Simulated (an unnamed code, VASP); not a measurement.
## TaS2 in two plane-wave programs

One calculation is typed for both programs; each brings its own data sets and cutoff. How far apart do they land? The cell comes out of the VASP series on this material, whose earlier steps may have relaxed, scaled or displaced it; both programs get it as it stands.

Program: the unnamed code. Level of theory: plane waves, with VASP 6.6.1 beside it; single point at PBEsol and band structure at PBEsol, spin-orbit coupling. Results are calculated unless marked as measured.

## (1) Starting point

It takes space group P6_3/mmc (No. 194, hexagonal). The conventional cell has a = 3.296 Å, b = 3.296 Å, c = 12.255 Å, α = 90.00°, β = 90.00°, γ = 120.00°. Nearest to Ta lie 6 S at 2.46 Å. S has 3 Ta at 2.46 Å nearest. Farther neighbours and most contacts between anions are not listed.

## (2) the unnamed code: single point, PBEsol

The unnamed code runs on its default PAW (the set named soft_2) files.

With cell and atoms fixed, the geometry can't cause a difference; cores, projectors, grids and the points listed under the comparison can.

Contents of input.yaml:

```yaml
crystal:
  lattice:
    - [3.2957885858, 0.0, 0.0]
    - [-1.6478942929, 2.8542366408, 0.0]
    - [0.0, 0.0, 12.2546584145]
  atoms:
    - { symbol: Ta, position: [0.0, 0.0, 0.25] }
    - { symbol: Ta, position: [0.0, 0.0, 0.75] }
    - { symbol: S, position: [0.3333333333, 0.6666666667, 0.1228084195] }
    - { symbol: S, position: [0.6666666667, 0.3333333333, 0.6228084195] }
    - { symbol: S, position: [0.3333333333, 0.6666666667, 0.3771915805] }
    - { symbol: S, position: [0.6666666667, 0.3333333333, 0.8771915805] }
hamiltonian:
  xc: pbesol
  pseudopotentials: { kind: paw }
kpoints:
  mp_grid: { grid: [10, 10, 3] }
scf:
  occupations: { method: gaussian, width: 0.05 }
  n_extra_bands: 5
output:
  forces: true
  stress: true
  eigenvalues: true
```

Command:

```
dft run input.yaml --threads 4 --pin off --max-ram 9216MiB --backend cpu --events-out ev --progress --plain --runs-dir out
```

Numbers of over 12 decimals in the logs are rounded to 6 here.

Log:

```text
scf.n_extra_bands = 5 over 25 filled bands (N_el = 50.0): the run solves 30 bands
Engine: dft, x86_64-unknown-linux-gnu
Pseudopotentials: kind: paw
Pseudopotential: Ta, paw, valence charge 13, recommended cutoff 420 eV (normal), Ta.paw
Pseudopotential: S, paw, valence charge 6, recommended cutoff 420 eV (normal), S.paw
Functional definition: PBEsol
  exchange = pbesol_x
  correlation = pbesol_c
Crystal: 6 atoms, lattice volume = 115.279 Å³
Basis set: ecut = 420 eV, 2321 PW (Γ), exchange–correlation on 48×48×180 points (8 copies of the dense FFT grid, shifted against one another)
Bands: 30, of which v1, the nominal top of the filled ones, is band 25 counted from 1 (24 counted from 0)
Symmetry: 24 space group operations
Space group: P63/mmc (ITA 194), of the structure as read, at distance tolerance 4.9e-5 Å
k-points: 28 of 300
Non-local potential: Ta, projectors of the file, l = 0: 3, l = 1: 2, l = 2: 2, l = 3: 1
Non-local potential: S, projectors of the file, l = 0: 2, l = 1: 2, l = 2: 2
PAW form: soft (Blöchl's): semilocal exchange-correlation on the pseudo side does not see the compensation charge
PAW frozen core: Ta, regenerated for the run's functional, and the local potential with it (the file was generated under x = pbe(κ = 0.804, μ = 0.219515), c = pbe(β = 0.066725))
PAW frozen core: S, regenerated for the run's functional, and the local potential with it (the file was generated under x = pbe(κ = 0.804, μ = 0.219515), c = pbe(β = 0.066725))
PAW one-centre angular grid: Ta, 590 points (default); XC on 64 Gauss nodes
PAW one-centre angular grid: S, 110 points (default); XC on 64 Gauss nodes
Initial density: superposition of atomic densities (neutral atoms: chi_scale 0, normalization atom), corrected by the library's trained network
Initial wavefunctions: pseudopotential atomic-orbital guess
Functional: x = pbesol(κ = 0.804, μ = 0.123457), c = pbesol(β = 0.046)
SCF iter   1: F=—  HF=-23159.290995 eV  |F-HF|=—  |Δ(HF+E_count)|=         —  Δρ=6.42e-3  dr2=7.73e-2  ethr=1.77e-3  ⟨swp⟩=6.1  Hψ=3853  notcnv=0
preconditioner: auto → LDOS  [metal: Δε(μ)=0.031 eV  Ē_g=7.970 eV  σ=0.050 eV  W_gap=0.34  n_scr=26 (ndim 8)  ℏωp=20.2 eV  f_vac=0.012  D(μ)=6.73/eV (n_scr^D=66)  β→1.0]
SCF iter   2: F=—  HF=-23159.284766 eV  |F-HF|=—  |Δ(HF+E_count)|=   6.23e-3  Δρ=2.25e-3  dr2=6.28e-3  ethr=1.55e-4  ⟨swp⟩=2.6  Hψ=1556  notcnv=0  defer=19
SCF iter   3: F=—  HF=-23159.284502 eV  |F-HF|=—  |Δ(HF+E_count)|=   2.63e-4  Δρ=9.67e-4  dr2=2.25e-3  ethr=1.26e-5  ⟨swp⟩=2.6  Hψ=1298  notcnv=0  defer=19
SCF iter   4: F=—  HF=-23159.284081 eV  |F-HF|=—  |Δ(HF+E_count)|=   4.21e-4  Δρ=2.74e-4  dr2=1.66e-4  ethr=4.50e-6  ⟨swp⟩=2.1  Hψ=1236  notcnv=0  defer=19
SCF iter   5: F=—  HF=-23159.284063 eV  |F-HF|=—  |Δ(HF+E_count)|=   1.79e-5  Δρ=1.31e-4  dr2=2.19e-5  ethr=3.31e-7  ⟨swp⟩=2.0  Hψ=1210  notcnv=0  defer=19
SCF iter   6: F=—  HF=-23159.284054 eV  |F-HF|=—  |Δ(HF+E_count)|=   8.81e-6  Δρ=3.55e-5  dr2=9.69e-7  ethr=4.38e-8  ⟨swp⟩=2.0  Hψ=1296  notcnv=0  defer=19
SCF iter   7: F=-23159.284055 eV  HF=-23159.284055 eV  |F-HF|=3.64e-12  |Δ(HF+E_count)|=   3.76e-7  Δρ=9.38e-6  dr2=6.54e-8  ethr=2.00e-10  ⟨swp⟩=6.4  Hψ=4104  notcnv=0
SCF 1 converged in 7 iterations: F = -23159.284055 eV  dr2 = 6.54e-8
  greatest PAW one-centre occupation: 1.000 electrons in one spin orbital (limit 2), on the Ta atom at site 1 (counted from 0), in its partial waves of l = 0
SCF converged after 7 iterations
Free energy (F): -23159.284055 eV
Harris-Foulkes:  -23159.284055 eV  (|F-HF|=3.64e-12)
Internal energy: -23159.275639 eV  (E = F + TS)
E sigma→0 (E₀):  -23159.279847 eV
Entropy (-TS):   -0.008416 eV (-1.403 meV/atom)
Fermi energy:    9.595262 eV
--- Per-component energies (eV) ---
  E_band       = -380.974575
  E_kinetic    = 1161.745279
  E_local      = -2920.547507  (includes V_loc(G=0)·N_el)
  E_nonlocal   = 148.752425
  E_hartree    = 1119.568572
  E_xc         = -819.995208
  E_vxc        = -759.074927  (∫ρ·V_xc dr)
  E_paw        = -18882.067417  (= ΣΔE_a)
  E_vpaw       = -250.991325  (= ΣTr[D̂ρ^β])
  E_aug_tail   = 0.000314  (compensation charges beyond the density's cutoff)
  E_ewald      = -2967.407186
  E_core_change = 0.675090  (= ΣΔE_core)
  E_smearing   = -0.008416  (= −TS)
  E_closure    = 0.000000  (closes the sum)
  Σ components = -23159.284055   (vs F -23159.284055, Δ=0.00e0)
--- Forces (eV/Å), atoms counted from 1 ---
  atom   1  Ta    -0.00000000    -0.00000000     0.00000000
  atom   2  Ta    -0.00000000     0.00000000    -0.00000000
  atom   3  S      0.00000000    -0.00000000    -0.03765196
  atom   4  S      0.00000000     0.00000000    -0.03765196
  atom   5  S      0.00000000    -0.00000000     0.03765196
  atom   6  S      0.00000000     0.00000000     0.03765196
  max |Σ_I F_I| component: 1.39e-17 eV/Å
--- Stress (GPa, compression-positive) ---
       -0.281408       0.000000       0.000000
        0.000000      -0.281408      -0.000000
        0.000000      -0.000000      -0.018243
  P = ⅓ Tr σ = -0.1937 GPa (-1.937 kbar)
--- Band table (eV; the first three rows and the last of 28) ---
  k-point 0: bands = [... 21 lower, 8.3452, 8.3452, 9.2730, 10.1448, 11.2495, 12.8348, 12.8348, 12.9738, ... 1 higher]
  k-point 1: bands = [... 21 lower, 8.3381, 8.3381, 8.5263, 10.6546, 11.1060, 12.8525, 12.8525, 12.9099, ... 1 higher]
  k-point 2: bands = [... 21 lower, 8.1283, 8.2943, 9.3197, 10.1000, 10.8561, 12.6742, 12.8409, 12.8473, ... 1 higher]
  k-point 27: bands = [... 21 lower, 6.8816, 7.7514, 7.8799, 10.1491, 10.1501, 12.2491, 12.2868, 13.6153, ... 1 higher]
```

The job ended after 1.1 s (4 threads of Intel Xeon Platinum 8559C (Emerald Rapids), shared host; peak memory 0.57 GiB; 3.6 s of CPU time).

Reading the cycles: dr2 is the Hartree energy of the density residual (eV), the measure of convergence; HF is the Harris–Foulkes estimate of the energy, which meets the free energy F at convergence.

The run ends at a pressure of -0.19 GPa, with forces up to 0.038 eV/Å.

## (3) VASP: single point, PBEsol

The same cell, functional, mesh and smearing now go to VASP, with its own data sets and cutoff.

Lines of VASP's logs that name or quote its potential files are left out.

Contents of INCAR:

```
SYSTEM = TaS2
PREC = Accurate
ENCUT = 400
EDIFF = 1E-06
NELM = 100
ISMEAR = 0
SIGMA = 0.05
LREAL = .FALSE.
ALGO = Normal
GGA = PS
NBANDS = 71
LASPH = .TRUE.
LORBIT = 11
LWAVE = .FALSE.
LCHARG = .FALSE.
KPAR = 4
LOPTICS = .TRUE.
NEDOS = 1500
CSHIFT = 0.1
```

Contents of POSCAR:

```
TaS2
1.0
    3.2957885858      0.0000000000      0.0000000000
   -1.6478942929      2.8542366408      0.0000000000
    0.0000000000      0.0000000000     12.2546584145
Ta S
2 4
Direct
    0.0000000000      0.0000000000      0.2500000000
    0.0000000000      0.0000000000      0.7500000000
    0.3333333333      0.6666666667      0.1228084195
    0.6666666667      0.3333333333      0.6228084195
    0.3333333333      0.6666666667      0.3771915805
    0.6666666667      0.3333333333      0.8771915805
```

Contents of KPOINTS:

```
Automatic mesh
0
Gamma
10 10 3
0 0 0
```

Potentials, in the order of the species: Ta_pv and S (PBE family, release 64).

Command:

```
mpirun -np 4 vasp_std
```

Log:

```text
[banner, memory and clock lines left out]
running    4 mpi-ranks, on    1 nodes
 distrk:  each k-point on    1 cores,    4 groups
 distr:  one band on    1 cores,    1 groups

 POSCAR found type information on POSCAR TaS
 POSCAR found :  2 types and       6 ions
|                                                                             |
|               ----> ADVICE to this user running VASP <----                  |
|                                                                             |
|     You enforced a specific xc type in the INCAR file but a different       |
|     [... a line on the potential file left out ...]
|     I HOPE YOU KNOW WHAT YOU ARE DOING!                                     |
|                                                                             |

 LDA part: xc-table for (Slater+PW92), standard interpolation
 POSCAR, INCAR and KPOINTS ok, starting setup
 FFT: planning ... GRIDC
 FFT: planning ... GRID_SOFT
 FFT: planning ... GRID
 WAVECAR not read
 entering main loop
       N       E                     dE             d eps       ncg     rms          rms(c)
DAV:   1     0.320932927871E+03    0.32093E+03   -0.16493E+04  4040   0.498E+02
DAV:   2    -0.319022121523E+02   -0.35284E+03   -0.33123E+03  4541   0.176E+02
DAV:   3    -0.519094400435E+02   -0.20007E+02   -0.19617E+02  4867   0.426E+01
DAV:   4    -0.520981572801E+02   -0.18872E+00   -0.18857E+00  4752   0.419E+00
DAV:   5    -0.520999996627E+02   -0.18424E-02   -0.18423E-02  4688   0.427E-01    0.286E+01
DAV:   6    -0.495654378164E+02    0.25346E+01   -0.14687E+00  4782   0.692E+00    0.142E+01
DAV:   7    -0.493409562851E+02    0.22448E+00   -0.36014E-01  4235   0.285E+00    0.484E+00
DAV:   8    -0.492948355087E+02    0.46121E-01   -0.20451E-01  4397   0.155E+00    0.119E+00
DAV:   9    -0.492849745523E+02    0.98610E-02   -0.19547E-02  4521   0.584E-01    0.194E-01
DAV:  10    -0.492852883348E+02   -0.31378E-03   -0.42203E-03  4571   0.153E-01    0.243E-01
DAV:  11    -0.492852622700E+02    0.26065E-04   -0.86554E-05  4488   0.350E-02    0.137E-01
DAV:  12    -0.492853116257E+02   -0.49356E-04   -0.75884E-05  4356   0.266E-02    0.352E-02
DAV:  13    -0.492853027562E+02    0.88695E-05   -0.12544E-05  4494   0.156E-02    0.208E-02
DAV:  14    -0.492853027614E+02   -0.51818E-08   -0.20913E-06  4299   0.415E-03
   1 F= -.49285303E+02 E0= -.49281130E+02  d E =-.834549E-02
 optical routines
 imaginary and real dielectric function
 recalculating local potential from charge density
 direction            1
 direction            2
 direction            3
```

Parts of OUTCAR (step 3):

```text
ion  position               nearest neighbor table
   1  0.000  0.000  0.250-   3 2.46   5 2.46   3 2.46   5 2.46   3 2.46   5 2.46
   2  0.000  0.000  0.750-   4 2.46   6 2.46   4 2.46   6 2.46   4 2.46   6 2.46
   3  0.333  0.667  0.123-   1 2.46   1 2.46   1 2.46
   4  0.667  0.333  0.623-   2 2.46   2 2.46   2 2.46
   5  0.333  0.667  0.377-   1 2.46   1 2.46   1 2.46
   6  0.667  0.333  0.877-   2 2.46   2 2.46   2 2.46

  LATTYP: Found a hexagonal cell.
 ALAT       =     3.2957885858
 C/A-ratio  =     3.7182780677

 Subroutine GETGRP returns: Found 24 space group operations
 (whereof 12 operations were pure point group operations)

The static configuration has the point symmetry D_3d.
 The point group associated with its full space group is D_6h.

 Found     28 irreducible k-points:

   k-points           NKPTS =     28   k-points in BZ     NKDIM =     28   number of bands    NBANDS=     71

   dimension x,y,z NGX =    24 NGY =   24 NGZ =   80
   dimension x,y,z NGXF=    48 NGYF=   48 NGZF=  160

   ENCUT  =  400.0 eV  29.40 Ry    5.42 a.u.   5.37  5.37 19.98*2*pi/ulx,y,z

   NELECT =      46.0000    total number of electrons

 k-points in reciprocal lattice and weights: Automatic mesh
   0.00000000  0.00000000  0.00000000       0.003
   0.10000000  0.00000000  0.00000000       0.020
   0.20000000  0.00000000  0.00000000       0.020
   0.30000000  0.00000000  0.00000000       0.020
   0.40000000  0.00000000  0.00000000       0.020
   0.50000000  0.00000000  0.00000000       0.010
   0.10000000  0.10000000  0.00000000       0.020
   0.20000000  0.10000000  0.00000000       0.040
   0.30000000  0.10000000  0.00000000       0.040
[...]
0.40000000  0.20000000  0.33333333       0.040
   0.30000000  0.30000000  0.33333333       0.040

 average (electrostatic) potential at core
       1 -37.7983       2 -37.7983       3 -86.4736       4 -86.4736       5 -86.4736
       6 -86.4736

 E-fermi :   4.6388

 k-point     1 :       0.0000    0.0000    0.0000
  band No.  band energies     occupation
    ...
     18       3.3644      2.00000
     19       3.3644      2.00000
     20       3.3942      2.00000
     21       3.3942      2.00000
     22       4.3125      2.00000
     23       5.1888      0.00000
     24       6.2822      0.00000
     25       7.8885      0.00000
     26       7.8885      0.00000
     27       8.0228      0.00000
    ...

 k-point     2 :       0.1000    0.0000    0.0000
  band No.  band energies     occupation
    ...
     18       2.9068      2.00000
     19       3.1143      2.00000
     20       3.1769      2.00000
     21       3.3406      2.00000
     22       4.3563      2.00000
     23       5.1433      0.00000
     24       5.8915      0.00000
     25       7.7250      0.00000
     26       7.8900      0.00000
     27       7.9044      0.00000
    ...

 k-point     3 :       0.2000    0.0000    0.0000
  band No.  band energies     occupation
    ...
     18       2.6383      2.00000
     19       2.6890      2.00000
     20       2.7139      2.00000
     21       3.0371      2.00000
     22       4.1648      2.00000
     23       4.7790      0.00007
     24       5.1079      0.00000
     25       7.3141      0.00000
     26       7.7214      0.00000
     27       7.9589      0.00000
    ...

  Total       -0.1362865     -0.1362865      0.1006409      0.0000000      0.0000000      0.0000000
  in kB       -1.8941440     -1.8941440      1.3987318      0.0000000      0.0000000      0.0000000
  external PRESSURE =      -0.7965187 kB  Pullay stress =       0.0000000 kB

  energy-cutoff  :      400.00
  volume of cell :      115.28
      direct lattice vectors                 reciprocal lattice vectors
     3.295788586  0.000000000  0.000000000     0.303417520  0.175178187  0.000000000
    -1.647894293  2.854236641  0.000000000     0.000000000  0.350356374  0.000000000
     0.000000000  0.000000000 12.254658414     0.000000000  0.000000000  0.081601622

 POSITION                                       TOTAL-FORCE (eV/Angst)
 -----------------------------------------------------------------------------------
      0.00000      0.00000      3.06366        -0.000000     -0.000000     -0.000000
      0.00000      0.00000      9.19099        -0.000000     -0.000000     -0.000000
     -0.00000      1.90282      1.50498         0.000000      0.000000     -0.059229
      1.64789      0.95141      7.63230        -0.000000      0.000000     -0.059229
     -0.00000      1.90282      4.62235         0.000000     -0.000000      0.059229
      1.64789      0.95141     10.74968        -0.000000      0.000000      0.059229
 -----------------------------------------------------------------------------------
    total drift:                               -0.000000     -0.000000      0.000000

  FREE ENERGIE OF THE ION-ELECTRON SYSTEM (eV)
  ---------------------------------------------------
  free  energy   TOTEN  =       -49.2853027614 eV

  energy  without entropy=      -49.2769572747  energy(sigma->0) =      -49.28113002

 plasma frequency squared (from intraband transitions) (eV^2)
  --------------------------------------------------------------------------------------
      22.618       0.000       0.000
      -0.000      22.618       0.000
      -0.000       0.000       1.247

 total charge
# of ion       s       p       d       tot
------------------------------------------
    1        0.301   6.223   2.340   8.864
    2        0.301   6.223   2.340   8.864
    3        1.347   2.363   0.000   3.710
    4        1.347   2.363   0.000   3.710
    5        1.347   2.363   0.000   3.710
    6        1.347   2.363   0.000   3.710
--------------------------------------------------
tot          5.990  21.897   4.680  32.567

[... 3 further parts left out ...]
```

The intraband (Drude) part is not in this spectrum.

## (4) Side by side

Known differences besides the PAW data sets themselves: the data sets hold 50 valence electrons in the unnamed code (default PAW (the set named soft_2) files) and 46 in VASP; the cutoff is 420 eV in the unnamed code and 400 eV in VASP; the unnamed code makes its cores anew for this functional, VASP keeps those of its PBE data sets. Total energies have different zeros and are not compared.

The two programs side by side:

```csv
quantity,unnamed code,VASP,difference
pressure (GPa),-0.19,-0.08,-0.11
```

Forces (eV/Å; atoms numbered as in POSCAR):

```csv
atom,"unnamed code x, y, z","VASP x, y, z"
Ta1,"0.000, 0.000, 0.000","0.000, 0.000, 0.000"
Ta2,"0.000, 0.000, 0.000","0.000, 0.000, 0.000"
S3,"0.000, 0.000, -0.038","0.000, 0.000, -0.059"
S4,"0.000, 0.000, -0.038","0.000, 0.000, -0.059"
S5,"0.000, 0.000, 0.038","0.000, 0.000, 0.059"
S6,"0.000, 0.000, 0.038","0.000, 0.000, 0.059"
```

The forces differ by 10 meV/Å r.m.s., which is 36.4 % of the r.m.s. force of 0.03 eV/Å (both taken over all components). The unnamed code's pressure holds a Pulay correction of 0.02 GPa; VASP's holds none.

## (5) What moves the difference

An all-electron run, which needs no data sets, serves as referee.

```csv
run,difference in pressure (GPa)
as above,-0.11
The unnamed code's all-electron LAPW method,-0.10
```

The further unnamed-code run took 18 s on 4 threads of Intel Xeon Platinum 8559C (Emerald Rapids), shared host.

(Part 1 of 2 ends here.)

[Lines on the potential files, build, host, timing and source positions are cut from VASP's logs without a mark.]

[Logs are printed without paths, hosts, clocks, repeated set-up lines and the standing remarks that a program may print on its own settings, such as how far it seeks lower states.]

[Hosts, paths, dates, database ids (printed as entryN), source tags and the programs' standing remarks are cut or masked in the printed files.]
